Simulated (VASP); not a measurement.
## Gap, carriers and strain in HfO2

Wanted: where the band edges of HfO2 lie, how heavy the carriers are and how strain moves the gap. The start is a cell from a database of measured crystal structures.

Calculated with VASP 6.6.1; LDA; plane waves and PAW (Hf_pv, O), in the first sound run; inputs show where later runs differ.

## 1. Starting point

Symmetry: Fm-3m, No. 225, cubic system. The conventional cell has a = 5.115 Å, b = 5.115 Å, c = 5.115 Å, α = 90.00°, β = 90.00°, γ = 90.00°. Nearest to Hf lie 8 O at 2.21 Å. Nearest to O lie 4 Hf at 2.21 Å. Farther neighbours and most contacts between anions are not listed.

As a file:

```xyz
3
Lattice="0.0000 2.5575 2.5575 2.5575 0.0000 2.5575 2.5575 2.5575 0.0000" Properties=species:S:1:pos:R:3 pbc="T T T"
Hf    0.0000    0.0000    0.0000
O     1.2788    1.2788    1.2788
O     3.8363    3.8363    3.8363
```

## 2. Relaxation of the atoms

The cell is kept as given; the atoms are relaxed first, so that no residual force shifts the band edges.

Input file INCAR:

```
SYSTEM = HfO2
PREC = Accurate
ENCUT = 520
EDIFF = 1E-06
NELM = 100
ISMEAR = 0
SIGMA = 0.02
LREAL = .FALSE.
ALGO = Normal
GGA = CA
NBANDS = 17
LORBIT = 11
LWAVE = .FALSE.
LCHARG = .FALSE.
KPAR = 4
IBRION = 2
NSW = 40
ISIF = 2
EDIFFG = -0.005
```

Input file POSCAR:

```
HfO2
1.0
    0.0000000000      2.5575000000      2.5575000000
    2.5575000000      0.0000000000      2.5575000000
    2.5575000000      2.5575000000      0.0000000000
Hf O
1 2
Direct
    0.0000000000      0.0000000000      0.0000000000
    0.2500000000      0.2500000000      0.2500000000
    0.7500000000      0.7500000000      0.7500000000
```

Input file KPOINTS:

```
Automatic mesh
0
Gamma
10 10 10
0 0 0
```

PAW data sets: Hf_pv and O (LDA family, release 64).

Run with:

```
$ mpirun -np 4 vasp_std
```

Log:

```text
[banner, memory and clock lines left out]
running    4 mpi-ranks, on    1 nodes
 distrk:  each k-point on    1 cores,    4 groups
 distr:  one band on    1 cores,    1 groups

 POSCAR found type information on POSCAR HfO
 POSCAR found :  2 types and       3 ions
 LDA part: xc-table for (Slater(with rela. corr.)+CA(PZ))
 , standard interpolation
 POSCAR, INCAR and KPOINTS ok, starting setup
 FFT: planning ... GRIDC
 FFT: planning ... GRID_SOFT
 FFT: planning ... GRID
 WAVECAR not read
 entering main loop
       N       E                     dE             d eps       ncg     rms          rms(c)
DAV:   1     0.909514969590E+02    0.90951E+02   -0.12699E+04  1598   0.127E+03
DAV:   2    -0.348735473240E+02   -0.12583E+03   -0.12308E+03  2109   0.297E+02
DAV:   3    -0.385937118648E+02   -0.37202E+01   -0.37105E+01  1827   0.470E+01
DAV:   4    -0.386145530250E+02   -0.20841E-01   -0.20838E-01  2109   0.396E+00
DAV:   5    -0.386146930657E+02   -0.14004E-03   -0.14004E-03  1915   0.291E-01    0.468E+01
DAV:   6    -0.331710796703E+02    0.54436E+01   -0.23448E+01  1662   0.334E+01    0.416E+01
DAV:   7    -0.329923508093E+02    0.17873E+00   -0.84826E-01  1811   0.747E+00    0.290E+01
DAV:   8    -0.329349199521E+02    0.57431E-01   -0.35098E-01  1628   0.529E+00    0.880E+00
DAV:   9    -0.329108390544E+02    0.24081E-01   -0.64132E-02  1648   0.221E+00    0.245E+00
DAV:  10    -0.329105364805E+02    0.30257E-03   -0.26744E-03  2046   0.387E-01    0.750E-02
DAV:  11    -0.329105180711E+02    0.18409E-04   -0.14369E-04  1781   0.935E-02    0.754E-02
DAV:  12    -0.329105190617E+02   -0.99055E-06   -0.95380E-06  2065   0.233E-02
   1 F= -.32910519E+02 E0= -.32910519E+02  d E =-.329105E+02
 curvature:   0.00 expect dE= 0.000E+00 dE for cont linesearch  0.000E+00
 trial: gam= 0.00000 g(F)=  0.386E-48 g(S)=  0.000E+00 ort = 0.000E+00 (trialstep = 0.100E+01)
 search vector abs. value=  0.100E-09
 reached required accuracy - stopping structural energy minimisation
```

Wall time 3.4 s (4 MPI ranks of Intel Xeon 6975P-C (Granite Rapids), shared host); peak memory 0.58 GiB.

Lines that name or quote the potential files are left out of all logs, and their timing lines are given in words.

From OUTCAR (step 2):

```text
ion  position               nearest neighbor table
   1  0.000  0.000  0.000-   3 2.21   3 2.21   3 2.21   2 2.21   3 2.21   2 2.21   2 2.21   2 2.21

  LATTYP: Found a face centered cubic cell.
 ALAT       =     5.1150000000

 Subroutine GETGRP returns: Found 48 space group operations
 (whereof 48 operations were pure point group operations)

The static configuration has the point symmetry O_h .

 Found     47 irreducible k-points:

   k-points           NKPTS =     47   k-points in BZ     NKDIM =     47   number of bands    NBANDS=     17

   dimension x,y,z NGX =    28 NGY =   28 NGZ =   28
   dimension x,y,z NGXF=    56 NGYF=   56 NGZF=   56

   ENCUT  =  520.0 eV  38.22 Ry    6.18 a.u.   6.72  6.72  6.72*2*pi/ulx,y,z

   NELECT =      22.0000    total number of electrons

 k-points in reciprocal lattice and weights: Automatic mesh
   0.00000000  0.00000000  0.00000000       0.001
   0.10000000  0.00000000  0.00000000       0.008
   0.20000000  0.00000000  0.00000000       0.008
   0.30000000  0.00000000  0.00000000       0.008
   0.40000000  0.00000000  0.00000000       0.008
   0.50000000  0.00000000  0.00000000       0.004
   0.10000000  0.10000000  0.00000000       0.006
   0.20000000  0.10000000  0.00000000       0.024
   0.30000000  0.10000000  0.00000000       0.024
[...]
-0.30000000  0.40000000  0.20000000       0.024
  -0.30000000  0.50000000  0.20000000       0.012

 average (electrostatic) potential at core
       1 -38.0964       2 -70.8639       3 -70.8639

 E-fermi :   3.9815

 k-point     1 :       0.0000    0.0000    0.0000
  band No.  band energies     occupation
    ...
      7      -1.4221      2.00000
      8      -1.4221      2.00000
      9       3.2237      2.00000
     10       3.2237      2.00000
     11       3.2237      2.00000
     12       7.4444      0.00000
     13       7.4444      0.00000
     14       9.3013      0.00000
     15      13.8606      0.00000
     16      13.8606      0.00000
    ...

 k-point     2 :       0.1000    0.0000    0.0000
  band No.  band energies     occupation
    ...
      7      -1.3267      2.00000
      8      -1.1564      2.00000
      9       2.9145      2.00000
     10       3.0320      2.00000
     11       3.0320      2.00000
     12       7.6390      0.00000
     13       7.6390      0.00000
     14       9.7163      0.00000
     15      13.3940      0.00000
     16      13.6885      0.00000
    ...

 k-point     3 :       0.2000    0.0000    0.0000
  band No.  band energies     occupation
    ...
      7      -1.0720      2.00000
      8      -0.4779      2.00000
      9       2.2283      2.00000
     10       2.6239      2.00000
     11       2.6239      2.00000
     12       8.0112      0.00000
     13       8.0112      0.00000
     14      10.4592      0.00000
     15      12.6622      0.00000
     16      13.3207      0.00000
    ...

  Total       -4.0340546     -4.0340546     -4.0340546      0.0000000      0.0000000      0.0000000
  in kB     -193.1859010   -193.1859010   -193.1859010      0.0000000      0.0000000      0.0000000
  external PRESSURE =    -193.1859010 kB  Pullay stress =       0.0000000 kB

  energy-cutoff  :      520.00
  volume of cell :       33.46
      direct lattice vectors                 reciprocal lattice vectors
     0.000000000  2.557500000  2.557500000    -0.195503421  0.195503421  0.195503421
     2.557500000  0.000000000  2.557500000     0.195503421 -0.195503421  0.195503421
     2.557500000  2.557500000  0.000000000     0.195503421  0.195503421 -0.195503421

 POSITION                                       TOTAL-FORCE (eV/Angst)
 -----------------------------------------------------------------------------------
      0.00000      0.00000      0.00000         0.000000     -0.000000      0.000000
      1.27875      1.27875      1.27875        -0.000000     -0.000000     -0.000000
      3.83625      3.83625      3.83625         0.000000      0.000000      0.000000
 -----------------------------------------------------------------------------------
    total drift:                                0.000000      0.000000      0.000000

  FREE ENERGIE OF THE ION-ELECTRON SYSTEM (eV)
  ---------------------------------------------------
  free  energy   TOTEN  =       -32.9105190617 eV

  energy  without entropy=      -32.9105190617  energy(sigma->0) =      -32.91051906

 reached required accuracy - stopping structural energy minimisation

 total charge
# of ion       s       p       d       tot
------------------------------------------
    1        0.290   6.554   1.352   8.196
    2        1.548   3.511   0.000   5.059
    3        1.548   3.511   0.000   5.059
--------------------------------------------------
tot          3.386  13.577   1.352  18.315

[... 3 further parts left out ...]
```

CONTCAR:

```
HfO2
   1.00000000000000
     0.0000000000000000    2.5575000000000001    2.5575000000000001
     2.5575000000000001    0.0000000000000000    2.5575000000000001
     2.5575000000000001    2.5575000000000001    0.0000000000000000
  Hf              O
     1     2
Direct
     0.0000000000000000    0.0000000000000000    0.0000000000000000
     0.2500000000000000    0.2500000000000000    0.2500000000000000
     0.7500000000000000    0.7500000000000000    0.7500000000000000
```

The gap is read on the k-mesh alone, so it is an upper bound where the band edges lie off the mesh. Harder data sets than Hf_pv exist (the GW ones), and pressures, volumes and forces can shift noticeably with them. The run keeps the 48 symmetry operations of its start, so it cannot find a distortion of lower symmetry.

The forces vanish from the start, and no atom moves.

Numbers from this step:

```yaml
scf_cycles: 12
electrons: 22
bands: 17
irreducible_k_points: 47
symmetry_operations: 48
free_energy_toten: -32.91 eV
fermi_energy: 3.982 eV
pressure: -19.32 GPa
metallic: no
valence_top_at_k: 0.5, 0.5, 0
conduction_bottom_at_k: 0.5, 0.5, 0
least_direct_gap_at_k: 0.5, 0.5, 0
gap_on_the_k_mesh: 3.524 eV
least_direct_gap_on_the_k_mesh: 3.524 eV
```

## 3. Bands on a dense mesh

A dense even mesh and a path are solved together, since either alone can miss a band edge.

Changes to INCAR since step 2:

```diff
@@ -10,3 +10,3 @@
 GGA = CA
-NBANDS = 17
+NBANDS = 24
 LORBIT = 11
@@ -15,5 +15,2 @@
 KPAR = 4
-IBRION = 2
-NSW = 40
 ISIF = 2
-EDIFFG = -0.005
```

POSCAR is that of step 2.

Input file KPOINTS:

```
Automatic mesh
0
Gamma
14 14 14
0 0 0
```

Input file KPOINTS_OPT:

```
Line mode
24
Line-mode
Reciprocal
  0.00000000   0.00000000   0.00000000 GAMMA
  0.50000000   0.00000000   0.50000000 X

  0.50000000   0.00000000   0.50000000 X
  0.50000000   0.25000000   0.75000000 W

  0.50000000   0.25000000   0.75000000 W
  0.37500000   0.37500000   0.75000000 K

  0.37500000   0.37500000   0.75000000 K
  0.00000000   0.00000000   0.00000000 GAMMA

  0.00000000   0.00000000   0.00000000 GAMMA
  0.50000000   0.50000000   0.50000000 L

  0.50000000   0.50000000   0.50000000 L
  0.62500000   0.25000000   0.62500000 U

  0.62500000   0.25000000   0.62500000 U
  0.50000000   0.25000000   0.75000000 W

  0.50000000   0.25000000   0.75000000 W
  0.50000000   0.50000000   0.50000000 L

  0.50000000   0.50000000   0.50000000 L
  0.37500000   0.37500000   0.75000000 K

  0.62500000   0.25000000   0.62500000 U
  0.50000000   0.00000000   0.50000000 X
```

Run with:

```
$ mpirun -np 4 vasp_std
```

Log:

```text
[... set-up lines as in an earlier step ...]
 entering main loop
       N       E                     dE             d eps       ncg     rms          rms(c)
DAV:   1     0.814076520671E+02    0.81408E+02   -0.11679E+04  4992   0.899E+02
DAV:   2    -0.350360992045E+02   -0.11644E+03   -0.11175E+03  6224   0.242E+02
DAV:   3    -0.386015449953E+02   -0.35654E+01   -0.35554E+01  6008   0.352E+01
DAV:   4    -0.386145979216E+02   -0.13053E-01   -0.13053E-01  5544   0.241E+00
DAV:   5    -0.386146594668E+02   -0.61545E-04   -0.61545E-04  6064   0.148E-01    0.468E+01
DAV:   6    -0.331784249756E+02    0.54362E+01   -0.15196E+01  5176   0.236E+01    0.410E+01
DAV:   7    -0.329951511875E+02    0.18327E+00   -0.64052E-01  5768   0.503E+00    0.291E+01
DAV:   8    -0.329449588603E+02    0.50192E-01   -0.37233E-01  5384   0.417E+00    0.108E+01
DAV:   9    -0.329108030163E+02    0.34156E-01   -0.69891E-02  5160   0.185E+00    0.339E+00
DAV:  10    -0.329105224536E+02    0.28056E-03   -0.17567E-03  6280   0.256E-01    0.573E-01
DAV:  11    -0.329104822287E+02    0.40225E-04   -0.16272E-04  5128   0.905E-02    0.182E-01
DAV:  12    -0.329104807707E+02    0.14579E-05   -0.55084E-06  6096   0.149E-02    0.239E-02
DAV:  13    -0.329104808668E+02   -0.96047E-07   -0.14257E-07  2912   0.250E-03
   1 F= -.32910481E+02 E0= -.32910481E+02  d E =-.117370E-41
 Start KPOINTS_OPT (optional k-point list driver)
k-point batch [1-104\240]
       N       E                     dE             ncg
DAV:   1    -0.832113102568E+04   -0.73565E+05     5024
DAV:   2    -0.198934888614E+05   -0.11572E+05     6288
DAV:   3    -0.202598789030E+05   -0.36639E+03     5872
DAV:   4    -0.202612862441E+05   -0.14073E+01     5712
DAV:   5    -0.202612932264E+05   -0.69823E-02     5920
DAV:   6    -0.202612932801E+05   -0.53720E-04     5632
DAV:   7    -0.202612932806E+05   -0.47068E-06     4424
[...]
k-point batch [209-240\240]
       N       E                     dE             ncg
DAV:   1     0.584243165345E+05   -0.30779E+05     1536
DAV:   2     0.547629510015E+05   -0.36614E+04     1992
DAV:   3     0.546393779845E+05   -0.12357E+03     1680
DAV:   4     0.546389044826E+05   -0.47350E+00     1872
DAV:   5     0.546389021340E+05   -0.23486E-02     1728
DAV:   6     0.546389021157E+05   -0.18317E-04     1816
DAV:   7     0.546389021156E+05   -0.16447E-06     1280
```

The job ended after 17 s (4 MPI ranks; peak memory 0.93 GiB).

From OUTCAR (step 3):

```text
The static configuration has the point symmetry O_h .

 Found    104 irreducible k-points:

   k-points           NKPTS =    104   k-points in BZ     NKDIM =    104   number of bands    NBANDS=     24

   NELECT =      22.0000    total number of electrons

 E-fermi :   4.0080

 k-point     1 :       0.0000    0.0000    0.0000
  band No.  band energies     occupation
    ...
      7      -1.4221      2.00000
      8      -1.4221      2.00000
      9       3.2237      2.00000
     10       3.2237      2.00000
     11       3.2237      2.00000
     12       7.4445      0.00000
     13       7.4445      0.00000
     14       9.3014      0.00000
     15      13.8606      0.00000
     16      13.8606      0.00000
    ...

 k-point     2 :       0.0714    0.0000    0.0000
  band No.  band energies     occupation
    ...
      7      -1.3728      2.00000
      8      -1.2839      2.00000
      9       3.0589      2.00000
     10       3.1212      2.00000
     11       3.1212      2.00000
     12       7.5495      0.00000
     13       7.5495      0.00000
     14       9.5240      0.00000
     15      13.6074      0.00000
     16      13.7687      0.00000
    ...

  Total       -4.0315226     -4.0315226     -4.0315226      0.0000000     -0.0000000      0.0000000
  in kB     -193.0646463   -193.0646463   -193.0646463      0.0000000     -0.0000000      0.0000000
  external PRESSURE =    -193.0646463 kB  Pullay stress =       0.0000000 kB

 POSITION                                       TOTAL-FORCE (eV/Angst)
 -----------------------------------------------------------------------------------
      0.00000      0.00000      0.00000         0.000000     -0.000000      0.000000
      1.27875      1.27875      1.27875         0.000000      0.000000      0.000000
      3.83625      3.83625      3.83625        -0.000000     -0.000000     -0.000000
 -----------------------------------------------------------------------------------
    total drift:                                0.000000      0.000000      0.000000

  FREE ENERGIE OF THE ION-ELECTRON SYSTEM (eV)
  ---------------------------------------------------
  free  energy   TOTEN  =       -32.9104808668 eV

  energy  without entropy=      -32.9104808668  energy(sigma->0) =      -32.91048087

[... 7 parts as in an earlier step ...]

[... 6 further parts left out ...]
```

Numbers from this step:

```
SCF cycles                        : 13
bands                             : 24
irreducible k-points              : 104
Fermi energy                      : 4.008 eV
pressure                          : -19.31 GPa
least gap on mesh and path        : 3.524 eV
least direct gap on mesh and path : 3.524 eV
valence top at k                  : 0.5, 0, 0.5
```

Electronic bands along the path, in eV, zero at the valence-band top; v1 is the highest filled band, c1 the lowest empty one:

| point | v4 | v3 | v2 | v1 | c1 | c2 | c3 | c4 |
| --- | --- | --- | --- | --- | --- | --- | --- | --- |
| Γ | -5.25 | -0.60 | -0.60 | -0.60 | 3.62 | 3.62 | 5.48 | 10.04 |
| 0.48 of the way | -3.86 | -3.17 | -0.65 | -0.65 | 4.23 | 4.27 | 7.71 | 8.54 |
| X | -3.42 | -1.51 | -1.51 | 0.00 | 3.52 | 5.19 | 6.35 | 7.85 |
| 0.52 of the way | -3.15 | -1.85 | -1.44 | -0.10 | 3.98 | 5.11 | 6.45 | 7.38 |
| W | -2.52 | -2.52 | -1.37 | -0.20 | 4.56 | 4.85 | 6.79 | 6.79 |
| 0.52 of the way | -2.96 | -2.27 | -1.32 | -0.28 | 4.25 | 5.02 | 6.64 | 7.10 |
| K | -3.31 | -2.20 | -1.29 | -0.33 | 4.06 | 5.12 | 6.63 | 7.24 |
| 0.52 of the way | -3.28 | -2.72 | -2.15 | -0.58 | 4.10 | 4.72 | 6.91 | 8.22 |
| Γ | -5.25 | -0.60 | -0.60 | -0.60 | 3.62 | 3.62 | 5.48 | 10.04 |
| 0.48 of the way | -3.98 | -1.89 | -1.36 | -1.36 | 4.30 | 4.30 | 6.74 | 8.81 |
| L | -3.03 | -2.70 | -1.81 | -1.81 | 4.33 | 4.33 | 6.69 | 8.71 |
| 0.48 of the way | -3.86 | -2.07 | -1.71 | -1.28 | 4.27 | 4.68 | 6.69 | 7.98 |
| U | -3.31 | -2.20 | -1.29 | -0.33 | 4.06 | 5.12 | 6.63 | 7.24 |
| 0.48 of the way | -2.96 | -2.27 | -1.32 | -0.28 | 4.25 | 5.02 | 6.64 | 7.10 |
| W | -2.52 | -2.52 | -1.37 | -0.20 | 4.56 | 4.85 | 6.79 | 6.79 |
| 0.48 of the way | -3.42 | -2.22 | -1.25 | -1.23 | 4.34 | 4.73 | 6.71 | 7.71 |
| L | -3.03 | -2.70 | -1.81 | -1.81 | 4.33 | 4.33 | 6.69 | 8.71 |
| 0.52 of the way | -3.81 | -2.10 | -1.59 | -1.22 | 4.26 | 4.74 | 6.69 | 7.89 |
| K | -3.31 | -2.20 | -1.29 | -0.33 | 4.06 | 5.12 | 6.63 | 7.24 |
| jump to U | -3.31 | -2.20 | -1.29 | -0.33 | 4.06 | 5.12 | 6.63 | 7.24 |
| 0.48 of the way | -3.40 | -1.71 | -1.44 | -0.07 | 3.76 | 5.17 | 6.41 | 7.58 |
| X | -3.42 | -1.51 | -1.51 | 0.00 | 3.52 | 5.19 | 6.35 | 7.85 |

Of the projections kept (Hf, O), the largest for each band there; the rest of the weight can lie on other orbitals:

| point | v4 | v3 | v2 | v1 | c1 | c2 | c3 | c4 |
| --- | --- | --- | --- | --- | --- | --- | --- | --- |
| Γ | O 0.64 | O 0.95 | O 0.95 | O 0.95 | Hf 1.00 | Hf 1.00 | O 0.52 | Hf 0.69 |
| X | O 0.77 | O 0.75 | O 0.75 | O 1.00 | Hf 0.83 | Hf 1.00 | Hf 0.86 | Hf 0.80 |
| W | O 0.77 | O 0.77 | O 0.74 | O 1.00 | Hf 0.72 | Hf 0.97 | Hf 0.86 | Hf 0.86 |
| K | O 0.76 | O 0.73 | O 0.79 | O 0.97 | Hf 0.80 | Hf 0.94 | Hf 0.85 | Hf 0.84 |
| Γ | O 0.64 | O 0.95 | O 0.95 | O 0.95 | Hf 1.00 | Hf 1.00 | O 0.52 | Hf 0.69 |
| L | O 0.80 | O 0.85 | O 0.86 | O 0.86 | Hf 0.97 | Hf 0.97 | Hf 0.90 | O 0.76 |

At this level the gap is 3.52 eV. At -19.3 GPa the cell is away from the equilibrium volume of this level: left free, it would shrink.

(Part 1 of 8 ends here.)

[Lines on the potential files, build, host, timing and source positions are cut from VASP's logs without a mark.]

[Logs are printed without paths, hosts, clocks, repeated set-up lines and the standing remarks that a program may print on its own settings, such as how far it seeks lower states.]

[Hosts, paths, dates, database ids (printed as entryN), source tags and the programs' standing remarks are cut or masked in the printed files.]

[In band tables of VASP the shares of atoms and orbitals are scaled to a sum of 1 inside the atoms' spheres.]
